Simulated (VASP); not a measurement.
# MnRu (P-6m2) in VASP: further runs

MnRu is run at these levels: PBEsol; tasks: single point.

Program: VASP 6.6.1. These are calculated values, not measurements. Logs are shortened: lines on timing, memory, paths and dates and some standing lists are left out, and cuts for length are marked.

### Step 1. The cell of the first run

The structure is hexagonal, space group P-6m2 (No. 187). The conventional cell has a = 2.625 Å, b = 2.625 Å, c = 4.066 Å, α = 90.00°, β = 90.00°, γ = 120.00°. Mn (site symmetry -6m2) has 6 Ru at 2.54 Å and 6 Mn at 2.63 Å within 3.3 Å. Within 3.3 Å of Ru (site symmetry -6m2) lie 6 Mn at 2.54 Å and 6 Ru at 2.63 Å.

### Step 2. Single point, PBEsol, collinear spin, ferromagnetic start

File INCAR:

```
PREC = Accurate ; ENCUT = 520
EDIFF = 1E-6 ; ISMEAR = -1
SIGMA = 0.05 ; LREAL = F
LASPH = T ; NELM = 150
ALGO = Normal ; ISIF = 2
LWAVE = F ; LCHARG = F
ISPIN = 2 ; MAGMOM = 0.2 0.2
LORBIT = 11 ; NUPDOWN = 0.4
LMAXMIX = 4 ; GGA = PS
NBANDS = 24
```

File KPOINTS:

```
regular mesh
0
Gamma
  13 13 7
```

File POSCAR:

```
MnRu
1.0
    2.6252191426      0.0000000000      0.0000000000
   -1.3126095713      2.2735064680      0.0000000000
    0.0000000000      0.0000000000      4.0655071500
Mn Ru
1 1
Direct
    0.6666666667      0.3333333333      0.5000000000
    0.3333333333      0.6666666667      0.0000000000
```

Potentials or basis: VASP PAW PBE potentials, release 64 (Mn_pv, Ru_pv).

Run with:

```bash
> cat potpaw_PBE.64/Mn_pv/POTCAR potpaw_PBE.64/Ru_pv/POTCAR > POTCAR
> mpirun -np 1 vasp_std > vasp.out
```

OUTCAR:

```text
PREC = Accurate
   ENCUT = 520
   EDIFF = 1E-6
   ISMEAR = -1
   LREAL = F
   LASPH = T
   NELM = 150
   ISIF = 2
   ISPIN = 2
   LORBIT = 11
   NUPDOWN = 0.4
   GGA = PS

 ion  position               nearest neighbor table
   1  0.667  0.333  0.500-   2 2.54   2 2.54   2 2.54   2 2.54   2 2.54   2 2.54
   2  0.333  0.667  0.000-   1 2.54   1 2.54   1 2.54   1 2.54   1 2.54   1 2.54

  LATTYP: Found a hexagonal cell.
 ALAT       =     2.6252191426
 C/A-ratio  =     1.5486353440

  Lattice vectors:

 A1 = (   2.6252191426,   0.0000000000,   0.0000000000)
 A2 = (  -1.3126095713,   2.2735064680,   0.0000000000)
 A3 = (   0.0000000000,   0.0000000000,   4.0655071500)

Analysis of symmetry for initial positions (statically):
=====================================================================
 Subroutine PRICEL returns:
 Original cell was already a primitive cell.

 Routine SETGRP: Setting up the symmetry group for a
 hexagonal supercell.

 Subroutine GETGRP returns: Found 12 space group operations
 (whereof 12 operations were pure point group operations)
 out of a pool of 24 trial point group operations.

The static configuration has the point symmetry D_3h.

Analysis of symmetry for dynamics (positions and initial velocities):
=====================================================================
 Subroutine PRICEL returns:
 Original cell was already a primitive cell.

 Routine SETGRP: Setting up the symmetry group for a
 hexagonal supercell.

 Subroutine GETGRP returns: Found 12 space group operations
 (whereof 12 operations were pure point group operations)
 out of a pool of 24 trial point group operations.

The dynamic configuration has the point symmetry D_3h.

Analysis of structural, dynamic, and magnetic symmetry:
=====================================================================
 Subroutine PRICEL returns:
 Original cell was already a primitive cell.

 Routine SETGRP: Setting up the symmetry group for a
 hexagonal supercell.

 Subroutine GETGRP returns: Found 12 space group operations
 (whereof 12 operations were pure point group operations)
 out of a pool of 24 trial point group operations.

The overall configuration has the point symmetry D_3h.

 Subroutine INISYM returns: Found 12 space group operations
 (whereof 12 operations are pure point group operations),
 and found     1 'primitive' translations

----------------------------------------------------------------------------------------

                                     Primitive cell

  volume of cell :      24.2648

  direct lattice vectors                    reciprocal lattice vectors
     2.625219143  0.000000000  0.000000000     0.380920581  0.219924600  0.000000000
    -1.312609571  2.273506468  0.000000000     0.000000000  0.439849199  0.000000000
     0.000000000  0.000000000  4.065507150     0.000000000  0.000000000  0.245971773

  length of vectors
     2.625219143  2.625219143  4.065507150     0.439849199  0.439849199  0.245971773

  position of ions in fractional coordinates (direct lattice)
     0.666666667  0.333333333  0.500000000
     0.333333333  0.666666667  0.000000000

  ion indices of the primitive-cell ions
   primitive index   ion index
                 1           1
                 2           2

----------------------------------------------------------------------------------------

 KPOINTS: regular mesh

Automatic generation of k-mesh.
 Grid dimensions read from file:
 generate k-points for:   13   13    7

 Generating k-lattice:

  Cartesian coordinates                     Fractional coordinates (reciprocal lattice)
     0.029301583  0.016917277  0.000000000     0.076923077  0.000000000  0.000000000
     0.000000000  0.033834554  0.000000000     0.000000000  0.076923077  0.000000000
     0.000000000  0.000000000  0.035138825     0.000000000  0.000000000  0.142857143

  Length of vectors
     0.033834554  0.033834554  0.035138825

  Shift w.r.t. Gamma in fractional coordinates (k-lattice)
     0.000000000  0.000000000  0.000000000

 Subroutine IBZKPT returns following result:
 ===========================================

 Found     84 irreducible k-points:

 Following reciprocal coordinates:
            Coordinates               Weight
  0.000000  0.000000  0.000000      1.000000
  0.076923  0.000000  0.000000      6.000000
  0.153846 -0.000000  0.000000      6.000000
  0.230769 -0.000000  0.000000      6.000000
  0.307692 -0.000000  0.000000      6.000000
  0.384615 -0.000000  0.000000      6.000000
[... 16 lines left out ...]
  0.076923  0.000000  0.142857     12.000000
  0.153846 -0.000000  0.142857     12.000000
 [... further k-points ...]
   k-points           NKPTS =     84   k-points in BZ     NKDIM =     84   number of bands    NBANDS=     24
   number of dos      NEDOS =    301   number of ions     NIONS =      2
   total plane-waves  NPLWV =  12000
   dimension x,y,z NGX =    20 NGY =   20 NGZ =   30
   dimension x,y,z NGXF=    40 NGYF=   40 NGZF=   60
   ions per type =               1   1
   NGX,Y,Z   is equivalent  to a cutoff of  12.67, 12.67, 12.27 a.u.
   NGXF,Y,Z  is equivalent  to a cutoff of  25.33, 25.33, 24.54 a.u.
 SYSTEM =  unknown system
   PREC   = accura    normal or accurate (medium, high low for compatibility)
   ISTART =      0    job   : 0-new  1-cont  2-samecut
   ICHARG =      2    charge: 1-file 2-atom 10-const
   ISPIN  =      2    spin polarized calculation?
   LNONCOLLINEAR =      F non collinear calculations
   LSORBIT =      F    spin-orbit coupling
   LASPH  =      T    aspherical Exc in radial PAW
   ENCUT  =  520.0 eV  38.22 Ry    6.18 a.u.   4.88  4.88  7.56*2*pi/ulx,y,z
   NELM   =    150;   NELMIN=  2; NELMDL= -5     # of ELM steps
   EDIFF  = 0.1E-05   stopping-criterion for ELM
   LREAL  =      F    real-space projection
   EDIFFG = 0.1E-04   stopping-criterion for IOM
   NSW    =      0    number of steps for IOM
   IBRION =     -1    ionic relax: 0-MD 1-quasi-New 2-CG
   NFREE  =      0    steps in history (QN), initial steepest desc. (CG)
   ISIF   =      2    stress and relaxation
   ISYM   =      2    0-nonsym 1-usesym 2-fastsym
   POTIM  = 0.5000    time-step for ionic-motion
   TEBEG  =    0.0;   TEEND  =   0.0 temperature during run
   PSTRESS=    0.0 pullay stress
   NELECT =      27.0000    total number of electrons
   NUPDOWN=       0.4000    fix difference up-down
   EMIN   =  10.00;   EMAX   =-10.00  energy-range for DOS
   EFERMI =   0.00;   METHOD = LEGACY
   ISMEAR =    -1;   SIGMA  =   0.05  broadening in eV -4-tet -1-fermi 0-gaus
   EFERMI_NEDOS =   21; number of points for ismear=-14 and -15
   IALGO  =     38    algorithm
   IMIX   =      4    mixing-type and parameters
     AMIX     =   0.40;   BMIX     =  1.00
     AMIX_MAG =   1.60;   BMIX_MAG =  1.00
  volume/ion in A,a.u.               =      12.13        81.87
  Fermi-wavevector in a.u.,A,eV,Ry     =   1.696435  3.205798 39.156100  2.877892
  Thomas-Fermi vector in A             =   2.777298
   LORBIT       =     11    0 simple, 1 ext, 2 COOP (PROOUT), +10 PAW based schemes
   GGA     = PS    functional components
   LHFCALC =     F    Hartree Fock is set to
   AEXX    =    0.0000 exact exchange contribution
   IVDW    =     0    specifies the selected vdW correction
   LEPSILON=     F    determine dielectric tensor
   LRPA    =     F    only Hartree local field effects (RPA)
 spin polarized calculation
  energy-cutoff  :      520.00
  volume of cell :       24.26
 maximum number of plane-waves:       679
 NGX is ok and might be reduce to    20
   NGX =  9   NGY =  9   NGZ = 15

 number of electron      27.0000017 magnetization       0.4000000

 Free energy of the ion-electron system (eV)
  ---------------------------------------------------
  ext. energy  EPLUGINS =         0.00000000
  ---------------------------------------------------
  free energy    TOTEN  =       -19.82253099 eV

  energy without entropy =      -19.80373519  energy(sigma->0) =      -19.81313309

 E-fermi :  11.5831     XC(G=0): -14.2402

 val. band max:       11.7002305063   @ k =   0.2308   0.0769   0.0000
 cond. band min:      11.6008966907   @ k =   0.3077   0.1538   0.4286
 fundamental gap:     -0.0993338156
 Fermi energy:        11.7084934294

 spin component 1

 k-point     1 :       0.0000    0.0000    0.0000
  band No.  band energies     occupation
      1     -36.4696      1.00000
      2     -36.1510      1.00000
      3     -36.1510      1.00000
      4     -31.1728      1.00000
      5     -30.7219      1.00000
      6     -30.7219      1.00000
[... 16 lines left out ...]
     23      33.2105      0.00000
     24      34.9643      0.00000
[... 598 lines left out ...]
      2     -36.2237      1.00000
      3     -36.1682      1.00000
      4     -31.1606      1.00000
      5     -30.9445      1.00000
      6     -30.7734      1.00000
[... 16 lines left out ...]
     23      31.7182      0.00000
     24      31.7422      0.00000

 [... further k-points ...]

 spin component 2

 k-point     1 :       0.0000    0.0000    0.0000
  band No.  band energies     occupation
      1     -36.0440      1.00000
      2     -35.7287      1.00000
      3     -35.7287      1.00000
      4     -31.1915      1.00000
      5     -30.7303      1.00000
      6     -30.7303      1.00000
[... 16 lines left out ...]
     23      33.2562      0.00000
     24      35.0646      0.00000
[... 598 lines left out ...]
      2     -35.8026      1.00000
      3     -35.7463      1.00000
      4     -31.1811      1.00000
      5     -30.9526      1.00000
      6     -30.7816      1.00000
[... 16 lines left out ...]
     23      31.7722      0.00000
     24      31.8477      0.00000

 [... further k-points ...]

------------------------ aborting loop because EDIFF is reached ----------------------------------------

  FORCE on cell =-STRESS in cart. coord.  units (eV):
  Direction    XX          YY          ZZ          XY          YZ          ZX
  --------------------------------------------------------------------------------------
  -------------------------------------------------------------------------------------
  Total       -0.6847650     -0.6847650     -0.4252700      0.0000000      0.0000000      0.0000000
  in kB      -45.2142865    -45.2142865    -28.0801146      0.0000000      0.0000000      0.0000000
  external PRESSURE =     -39.5028959 kB  Pullay stress =       0.0000000 kB

 VOLUME and BASIS-vectors are now :
 -----------------------------------------------------------------------------
  energy-cutoff  :      520.00
  volume of cell :       24.26
      direct lattice vectors                 reciprocal lattice vectors
     2.625219143  0.000000000  0.000000000     0.380920581  0.219924600  0.000000000
    -1.312609571  2.273506468  0.000000000     0.000000000  0.439849199  0.000000000
     0.000000000  0.000000000  4.065507150     0.000000000  0.000000000  0.245971773

 POSITION                                       TOTAL-FORCE (eV/Angst)
 -----------------------------------------------------------------------------------
      1.31261      0.75784      2.03275        -0.000000     -0.000000      0.000000
     -0.00000      1.51567      0.00000         0.000000      0.000000      0.000000
 -----------------------------------------------------------------------------------
    total drift:                               -0.000001      0.000001      0.000000

  FREE ENERGIE OF THE ION-ELECTRON SYSTEM (eV)
  ---------------------------------------------------
  free  energy   TOTEN  =       -19.8225309932 eV

  energy  without entropy=      -19.8037351881  energy(sigma->0) =      -19.81313309

 total charge

# of ion       s       p       d       tot
------------------------------------------
    1        0.393   6.366   5.125  11.885
    2        0.441   6.349   6.014  12.804
--------------------------------------------------
tot          0.835  12.716  11.139  24.689

 magnetization (x)

# of ion       s       p       d       tot
------------------------------------------
    1        0.001   0.007   0.396   0.403
    2       -0.002   0.002  -0.020  -0.020
--------------------------------------------------
tot         -0.002   0.009   0.376   0.383
```

Run time: 2.1 min. Hardware: 1 thread of Intel Xeon 8259CL, shared host; peak memory 0.17 GiB.

What came out:

```yaml
Free_energy: -19.8225 eV
Pressure: -4.0 GPa
Net_moment: 0.40 μB per cell
Site_moments: Mn +0.40; Ru -0.02 μB
Valence_electrons_inside_the_program's_atomic_spheres: Mn 11.88; Ru 12.80
```

Stress tensor (GPa, compression positive):
```
-4.52  0.00  0.00
 0.00 -4.52  0.00
 0.00  0.00 -2.81
```

Caveat: the cell stands under tension; the PAW data sets were made with another functional, which shifts forces and pressure a little; the total moment is fixed, so each spin has its own Fermi level and the state may be an excited one.

### Step 3. Single point, PBEsol, collinear spin, ferromagnetic start

File INCAR:

```
SYSTEM = MnRu
PREC = Accurate
ENCUT = 520
EDIFF = 1E-7
ISMEAR = -1
SIGMA = 0.05
LREAL = .FALSE.
LASPH = .TRUE.
NELM = 150
ALGO = Normal
ISIF = 2
LWAVE = .FALSE.
LCHARG = .TRUE.
ISPIN = 2
MAGMOM = 0.4 0.4
LORBIT = 11
NUPDOWN = 0.8
LMAXMIX = 4
GGA = PS
LELF = .TRUE.
LVHAR = .TRUE.
NBANDS = 24
```

File KPOINTS:

```
Automatic mesh
0
G
  13 13 7
  0 0 0
```

POSCAR is that of step 2.

Potentials or basis: VASP PAW PBE potentials, release 64 (Mn_pv, Ru_pv).

Run with:

```bash
> cat potpaw_PBE.64/Mn_pv/POTCAR potpaw_PBE.64/Ru_pv/POTCAR > POTCAR
> mpirun -np 1 vasp_std > vasp.out
```

Wall time 2.7 min (1 thread of Intel Xeon 8259CL, shared host); peak memory 0.17 GiB.

Results (log left out):

```yaml
Free_energy: -19.7813 eV
Pressure: -2.4 GPa
Net_moment: 0.80 μB per cell
Site_moments: Mn +0.78; Ru -0.01 μB
Valence_electrons_inside_the_program's_atomic_spheres: Mn 11.88; Ru 12.81
```

Stress tensor (GPa, compression positive):
```
-3.31  0.00  0.00
 0.00 -3.31  0.00
 0.00  0.00 -0.57
```

Caveat: the PAW data sets were made with another functional, which shifts forces and pressure a little; the total moment is fixed, so each spin has its own Fermi level and the state may be an excited one.

### Step 4. Single point, PBEsol, collinear spin, ferromagnetic start

File INCAR:

```
PREC = Accurate
ENCUT = 520
EDIFF = 1E-7
ISMEAR = -1
SIGMA = 0.05
LREAL = False
LASPH = True
NELM = 150
ALGO = Normal
ISIF = 2
LWAVE = False
LCHARG = False
ISPIN = 2
MAGMOM = 0.4 0.4
LORBIT = 11
NUPDOWN = 0.8
LMAXMIX = 4
GGA = PS
NBANDS = 24
```

File KPOINTS:

```
regular mesh
0
Gamma
  13 13 7
```

POSCAR is that of step 3.

Run with:

```bash
> cat potpaw_PBE.64/Mn_pv/POTCAR potpaw_PBE.64/Ru_pv/POTCAR > POTCAR
> mpirun -np 1 vasp_std > vasp.out
```

Wall time 3.3 min (1 thread of Intel Xeon 8259CL, shared host); peak memory 0.17 GiB.

It converged, with:

| Quantity | Value |
| --- | --- |
| Free energy | -19.7813 eV |
| Pressure | -2.4 GPa |
| Net moment | 0.80 μB per cell |
| Site moments | Mn +0.78; Ru -0.01 μB |
| Valence electrons inside the program's atomic spheres | Mn 11.88; Ru 12.81 |

Stress tensor (GPa, compression positive):
```
-3.31  0.00  0.00
 0.00 -3.31  0.00
 0.00  0.00 -0.57
```

Caveat: the PAW data sets were made with another functional, which shifts forces and pressure a little; the total moment is fixed, so each spin has its own Fermi level and the state may be an excited one.
